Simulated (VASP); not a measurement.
# LuSe (Fm-3m) in VASP: single point with LDA

Aim: the single point of LuSe with LDA.

Everything below comes from runs of VASP 6.6.1. Logs are shortened: lines on timing, memory, paths and dates and some standing lists are left out, and cuts for length are marked.

## 1. The cell of the first run

Symmetry: Fm-3m, No. 225, cubic system. The conventional cell has a = 5.576 Å, b = 5.576 Å, c = 5.576 Å, α = 90.00°, β = 90.00°, γ = 90.00°. Lu (site symmetry m-3m) has 6 Se at 2.79 Å within 3.7 Å. Se (site symmetry m-3m) has 6 Lu at 2.79 Å within 3.7 Å.

## 2. Single point, LDA

INCAR reads:

```
SYSTEM = LuSe
PREC = Accurate ; ENCUT = 520
EDIFF = 1E-6 ; ISMEAR = -1
SIGMA = 0.1 ; LREAL = .False.
LASPH = .True. ; NELM = 60
ALGO = Normal ; ISIF = 2
LWAVE = .False. ; LCHARG = .True.
GGA = CA ; LELF = .True.
LVHAR = .True. ; NBANDS = 22
```

KPOINTS reads:

```
regular mesh
0
Gamma
  6 6 6
  0 0 0
```

POSCAR reads:

```
LuSe
1.0
    0.0000000000      2.7880000000      2.7880000000
    2.7880000000      0.0000000000      2.7880000000
    2.7880000000      2.7880000000      0.0000000000
Lu Se
1 1
Direct
    0.0000000000      0.0000000000      0.0000000000
    0.5000000000      0.5000000000      0.5000000000
```

Potentials or basis: VASP PAW PBE potentials, release 64 (Lu, Se).

Started as:

```
$ cat potpaw_PBE.64/Lu/POTCAR potpaw_PBE.64/Se/POTCAR > POTCAR
$ mpirun -np 1 vasp_std > vasp.out
```

OUTCAR:

```text
SYSTEM = LuSe
   PREC = Accurate
   ENCUT = 520
   EDIFF = 1E-6
   ISMEAR = -1
   LREAL = .False.
   LASPH = .True.
   NELM = 60
   ISIF = 2
   GGA = CA

 ion  position               nearest neighbor table
   1  0.000  0.000  0.000-   2 2.79   2 2.79   2 2.79   2 2.79   2 2.79   2 2.79
   2  0.500  0.500  0.500-   1 2.79   1 2.79   1 2.79   1 2.79   1 2.79   1 2.79

  LATTYP: Found a face centered cubic cell.
 ALAT       =     5.5760000000

  Lattice vectors:

 A1 = (   0.0000000000,   2.7880000000,   2.7880000000)
 A2 = (   2.7880000000,   0.0000000000,   2.7880000000)
 A3 = (   2.7880000000,   2.7880000000,   0.0000000000)

Analysis of symmetry for initial positions (statically):
=====================================================================
 Subroutine PRICEL returns:
 Original cell was already a primitive cell.

 Routine SETGRP: Setting up the symmetry group for a
 face centered cubic supercell.

 Subroutine GETGRP returns: Found 48 space group operations
 (whereof 48 operations were pure point group operations)
 out of a pool of 48 trial point group operations.

The static configuration has the point symmetry O_h .

Analysis of symmetry for dynamics (positions and initial velocities):
=====================================================================
 Subroutine PRICEL returns:
 Original cell was already a primitive cell.

 Routine SETGRP: Setting up the symmetry group for a
 face centered cubic supercell.

 Subroutine GETGRP returns: Found 48 space group operations
 (whereof 48 operations were pure point group operations)
 out of a pool of 48 trial point group operations.

The dynamic configuration has the point symmetry O_h .

 Subroutine INISYM returns: Found 48 space group operations
 (whereof 48 operations are pure point group operations),
 and found     1 'primitive' translations

----------------------------------------------------------------------------------------

                                     Primitive cell

  volume of cell :      43.3419

  direct lattice vectors                    reciprocal lattice vectors
     0.000000000  2.788000000  2.788000000    -0.179340029  0.179340029  0.179340029
     2.788000000  0.000000000  2.788000000     0.179340029 -0.179340029  0.179340029
     2.788000000  2.788000000  0.000000000     0.179340029  0.179340029 -0.179340029

  length of vectors
     3.942827412  3.942827412  3.942827412     0.310626042  0.310626042  0.310626042

  position of ions in fractional coordinates (direct lattice)
     0.000000000  0.000000000  0.000000000
     0.500000000  0.500000000  0.500000000

  ion indices of the primitive-cell ions
   primitive index   ion index
                 1           1
                 2           2

----------------------------------------------------------------------------------------

 KPOINTS: regular mesh

Automatic generation of k-mesh.
 Grid dimensions read from file:
 generate k-points for:    6    6    6

 Generating k-lattice:

  Cartesian coordinates                     Fractional coordinates (reciprocal lattice)
    -0.029890005  0.029890005  0.029890005     0.166666667  0.000000000  0.000000000
     0.029890005 -0.029890005  0.029890005     0.000000000  0.166666667  0.000000000
     0.029890005  0.029890005 -0.029890005     0.000000000  0.000000000  0.166666667

  Length of vectors
     0.051771007  0.051771007  0.051771007

  Shift w.r.t. Gamma in fractional coordinates (k-lattice)
     0.000000000  0.000000000  0.000000000

 Subroutine IBZKPT returns following result:
 ===========================================

 Found     16 irreducible k-points:

 Following reciprocal coordinates:
            Coordinates               Weight
  0.000000  0.000000  0.000000      1.000000
  0.166667  0.000000  0.000000      8.000000
  0.333333  0.000000  0.000000      8.000000
  0.500000  0.000000  0.000000      4.000000
  0.166667  0.166667  0.000000      6.000000
  0.333333  0.166667  0.000000     24.000000
[... 8 lines left out ...]
 -0.333333  0.333333  0.166667     24.000000
 -0.333333  0.500000  0.166667     12.000000
   k-points           NKPTS =     16   k-points in BZ     NKDIM =     16   number of bands    NBANDS=     22
   number of dos      NEDOS =    301   number of ions     NIONS =      2
   total plane-waves  NPLWV =  27000
   dimension x,y,z NGX =    30 NGY =   30 NGZ =   30
   dimension x,y,z NGXF=    60 NGYF=   60 NGZF=   60
   ions per type =               1   1
   NGX,Y,Z   is equivalent  to a cutoff of  12.65, 12.65, 12.65 a.u.
   NGXF,Y,Z  is equivalent  to a cutoff of  25.30, 25.30, 25.30 a.u.
 SYSTEM =  LuSe
   PREC   = accura    normal or accurate (medium, high low for compatibility)
   ISTART =      0    job   : 0-new  1-cont  2-samecut
   ICHARG =      2    charge: 1-file 2-atom 10-const
   ISPIN  =      1    spin polarized calculation?
   LNONCOLLINEAR =      F non collinear calculations
   LSORBIT =      F    spin-orbit coupling
   LASPH  =      T    aspherical Exc in radial PAW
   ENCUT  =  520.0 eV  38.22 Ry    6.18 a.u.   7.33  7.33  7.33*2*pi/ulx,y,z
   NELM   =     60;   NELMIN=  2; NELMDL= -5     # of ELM steps
   EDIFF  = 0.1E-05   stopping-criterion for ELM
   LREAL  =      F    real-space projection
   EDIFFG = 0.1E-04   stopping-criterion for IOM
   NSW    =      0    number of steps for IOM
[... 5 lines left out ...]
   TEBEG  =    0.0;   TEEND  =   0.0 temperature during run
   PSTRESS=    0.0 pullay stress
   NELECT =      31.0000    total number of electrons
   NUPDOWN=      -1.0000    fix difference up-down
   EMIN   =  10.00;   EMAX   =-10.00  energy-range for DOS
   EFERMI =   0.00;   METHOD = LEGACY
   ISMEAR =    -1;   SIGMA  =   0.10  broadening in eV -4-tet -1-fermi 0-gaus
   EFERMI_NEDOS =   21; number of points for ismear=-14 and -15
   IALGO  =     38    algorithm
   IMIX   =      4    mixing-type and parameters
     AMIX     =   0.40;   BMIX     =  1.00
     AMIX_MAG =   1.60;   BMIX_MAG =  1.00
  volume/ion in A,a.u.               =      21.67       146.24
  Fermi-wavevector in a.u.,A,eV,Ry     =   1.464061  2.766675 29.163759  2.143476
  Thomas-Fermi vector in A             =   2.580082
   LORBIT       =      0    0 simple, 1 ext, 2 COOP (PROOUT), +10 PAW based schemes
   GGA     = CA    functional components
   LHFCALC =     F    Hartree Fock is set to
   AEXX    =    0.0000 exact exchange contribution
   IVDW    =     0    specifies the selected vdW correction
   LEPSILON=     F    determine dielectric tensor
   LRPA    =     F    only Hartree local field effects (RPA)
 non-spin polarized calculation
  energy-cutoff  :      520.00
  volume of cell :       43.34
 maximum number of plane-waves:      1211
 NGX is ok and might be reduce to    30
   NGX = 15   NGY = 15   NGZ = 15

 number of electron      30.9999993 magnetization

 Free energy of the ion-electron system (eV)
  ---------------------------------------------------
  ext. energy  EPLUGINS =         0.00000000
  ---------------------------------------------------
  free energy    TOTEN  =       -12.73270980 eV

  energy without entropy =      -12.71028993  energy(sigma->0) =      -12.72149986

 E-fermi :   5.5832     XC(G=0): -11.3954

 val. band max:        5.4744663518   @ k =   0.1667   0.0000   0.0000
 cond. band min:       5.8158441003   @ k =  -0.3333   0.3333   0.0000
 fundamental gap:      0.3413777484
 Fermi energy:         5.5831866480

 k-point     1 :       0.0000    0.0000    0.0000
  band No.  band energies     occupation
      1     -51.4838      2.00000
      2     -22.3454      2.00000
      3     -22.3454      2.00000
      4     -22.3454      2.00000
      5     -10.2488      2.00000
      6      -0.7242      2.00000
[... 14 lines left out ...]
     21       6.1947      0.00441
     22      12.1915      0.00000

 k-point     2 :       0.1667    0.0000    0.0000
  band No.  band energies     occupation
      1     -51.4824      2.00000
      2     -22.3964      2.00000
      3     -22.3491      2.00000
      4     -22.3491      2.00000
      5      -9.9654      2.00000
      6      -0.7852      2.00000
[... 14 lines left out ...]
     21       7.7367      0.00000
     22      13.2814      0.00000

 k-point     3 :       0.3333    0.0000    0.0000
  band No.  band energies     occupation
      1     -51.4798      2.00000
      2     -22.4958      2.00000
      3     -22.3567      2.00000
      4     -22.3567      2.00000
      5      -9.3240      2.00000
      6      -1.4287      2.00000
[... 14 lines left out ...]
     21       9.9728      0.00000
     22      12.8083      0.00000

 k-point     4 :       0.5000    0.0000    0.0000
  band No.  band energies     occupation
      1     -51.4785      2.00000
      2     -22.5442      2.00000
      3     -22.3604      2.00000
      4     -22.3604      2.00000
      5      -8.9464      2.00000
      6      -2.1564      2.00000
[... 14 lines left out ...]
     21      11.1908      0.00000
     22      12.3225      0.00000

 k-point     5 :       0.1667    0.1667    0.0000
  band No.  band energies     occupation
      1     -51.4820      2.00000
      2     -22.3908      2.00000
      3     -22.3608      2.00000
      4     -22.3608      2.00000
      5      -9.9071      2.00000
      6      -0.7801      2.00000
[... 217 lines left out ...]
 k-point    14 :       0.5000    0.3333    0.1667
  band No.  band energies     occupation
      1     -51.4780      2.00000
      2     -22.4821      2.00000
      3     -22.4130      2.00000
      4     -22.3786      2.00000
      5      -9.2215      2.00000
      6      -1.1446      2.00000
[... 14 lines left out ...]
     21      10.6762      0.00000
     22      12.5371      0.00000

 k-point    15 :      -0.3333    0.3333    0.1667
  band No.  band energies     occupation
      1     -51.4771      2.00000
      2     -22.4875      2.00000
      3     -22.4304      2.00000
      4     -22.3901      2.00000
      5      -9.0934      2.00000
      6      -1.0964      2.00000
[... 14 lines left out ...]
     21      11.5102      0.00000
     22      12.9473      0.00000

 k-point    16 :      -0.3333    0.5000    0.1667
  band No.  band energies     occupation
      1     -51.4767      2.00000
      2     -22.4763      2.00000
      3     -22.4305      2.00000
      4     -22.4133      2.00000
      5      -9.1975      2.00000
      6      -0.7334      2.00000
[... 14 lines left out ...]
     21      10.5541      0.00000
     22      13.4683      0.00000

------------------------ aborting loop because EDIFF is reached ----------------------------------------

  FORCE on cell =-STRESS in cart. coord.  units (eV):
  Direction    XX          YY          ZZ          XY          YZ          ZX
  --------------------------------------------------------------------------------------
  -------------------------------------------------------------------------------------
  Total       -0.8951560     -0.8951560     -0.8951560      0.0000000      0.0000000     -0.0000000
  in kB      -33.0903234    -33.0903234    -33.0903234      0.0000000      0.0000000     -0.0000000
  external PRESSURE =     -33.0903234 kB  Pullay stress =       0.0000000 kB

 VOLUME and BASIS-vectors are now :
 -----------------------------------------------------------------------------
  energy-cutoff  :      520.00
  volume of cell :       43.34
      direct lattice vectors                 reciprocal lattice vectors
     0.000000000  2.788000000  2.788000000    -0.179340029  0.179340029  0.179340029
     2.788000000  0.000000000  2.788000000     0.179340029 -0.179340029  0.179340029
     2.788000000  2.788000000  0.000000000     0.179340029  0.179340029 -0.179340029

 POSITION                                       TOTAL-FORCE (eV/Angst)
 -----------------------------------------------------------------------------------
      0.00000      0.00000      0.00000        -0.000000      0.000000     -0.000000
      2.78800      2.78800      2.78800         0.000000     -0.000000      0.000000
 -----------------------------------------------------------------------------------
    total drift:                               -0.000000      0.000000      0.000000

  FREE ENERGIE OF THE ION-ELECTRON SYSTEM (eV)
  ---------------------------------------------------
  free  energy   TOTEN  =       -12.7327097958 eV

  energy  without entropy=      -12.7102899287  energy(sigma->0) =      -12.72149986
```

Wall time 52 s (1 thread of Intel Xeon 8259CL, shared host); peak memory 0.17 GiB.

What came out:

| Property | Result |
| --- | --- |
| Free energy | -12.7327 eV |
| Pressure | -3.3 GPa |
| Band gap on the k mesh | zero (an odd number of electrons rules out a gap without spin polarisation) |

Caveat: the cell stands under tension; the PAW data sets were made with another functional, which shifts forces and pressure a little; spin-orbit coupling is left out, which moves the levels of the heavy elements.

The gap in the log of VASP goes by the Fermi energy; the results here count the filled bands.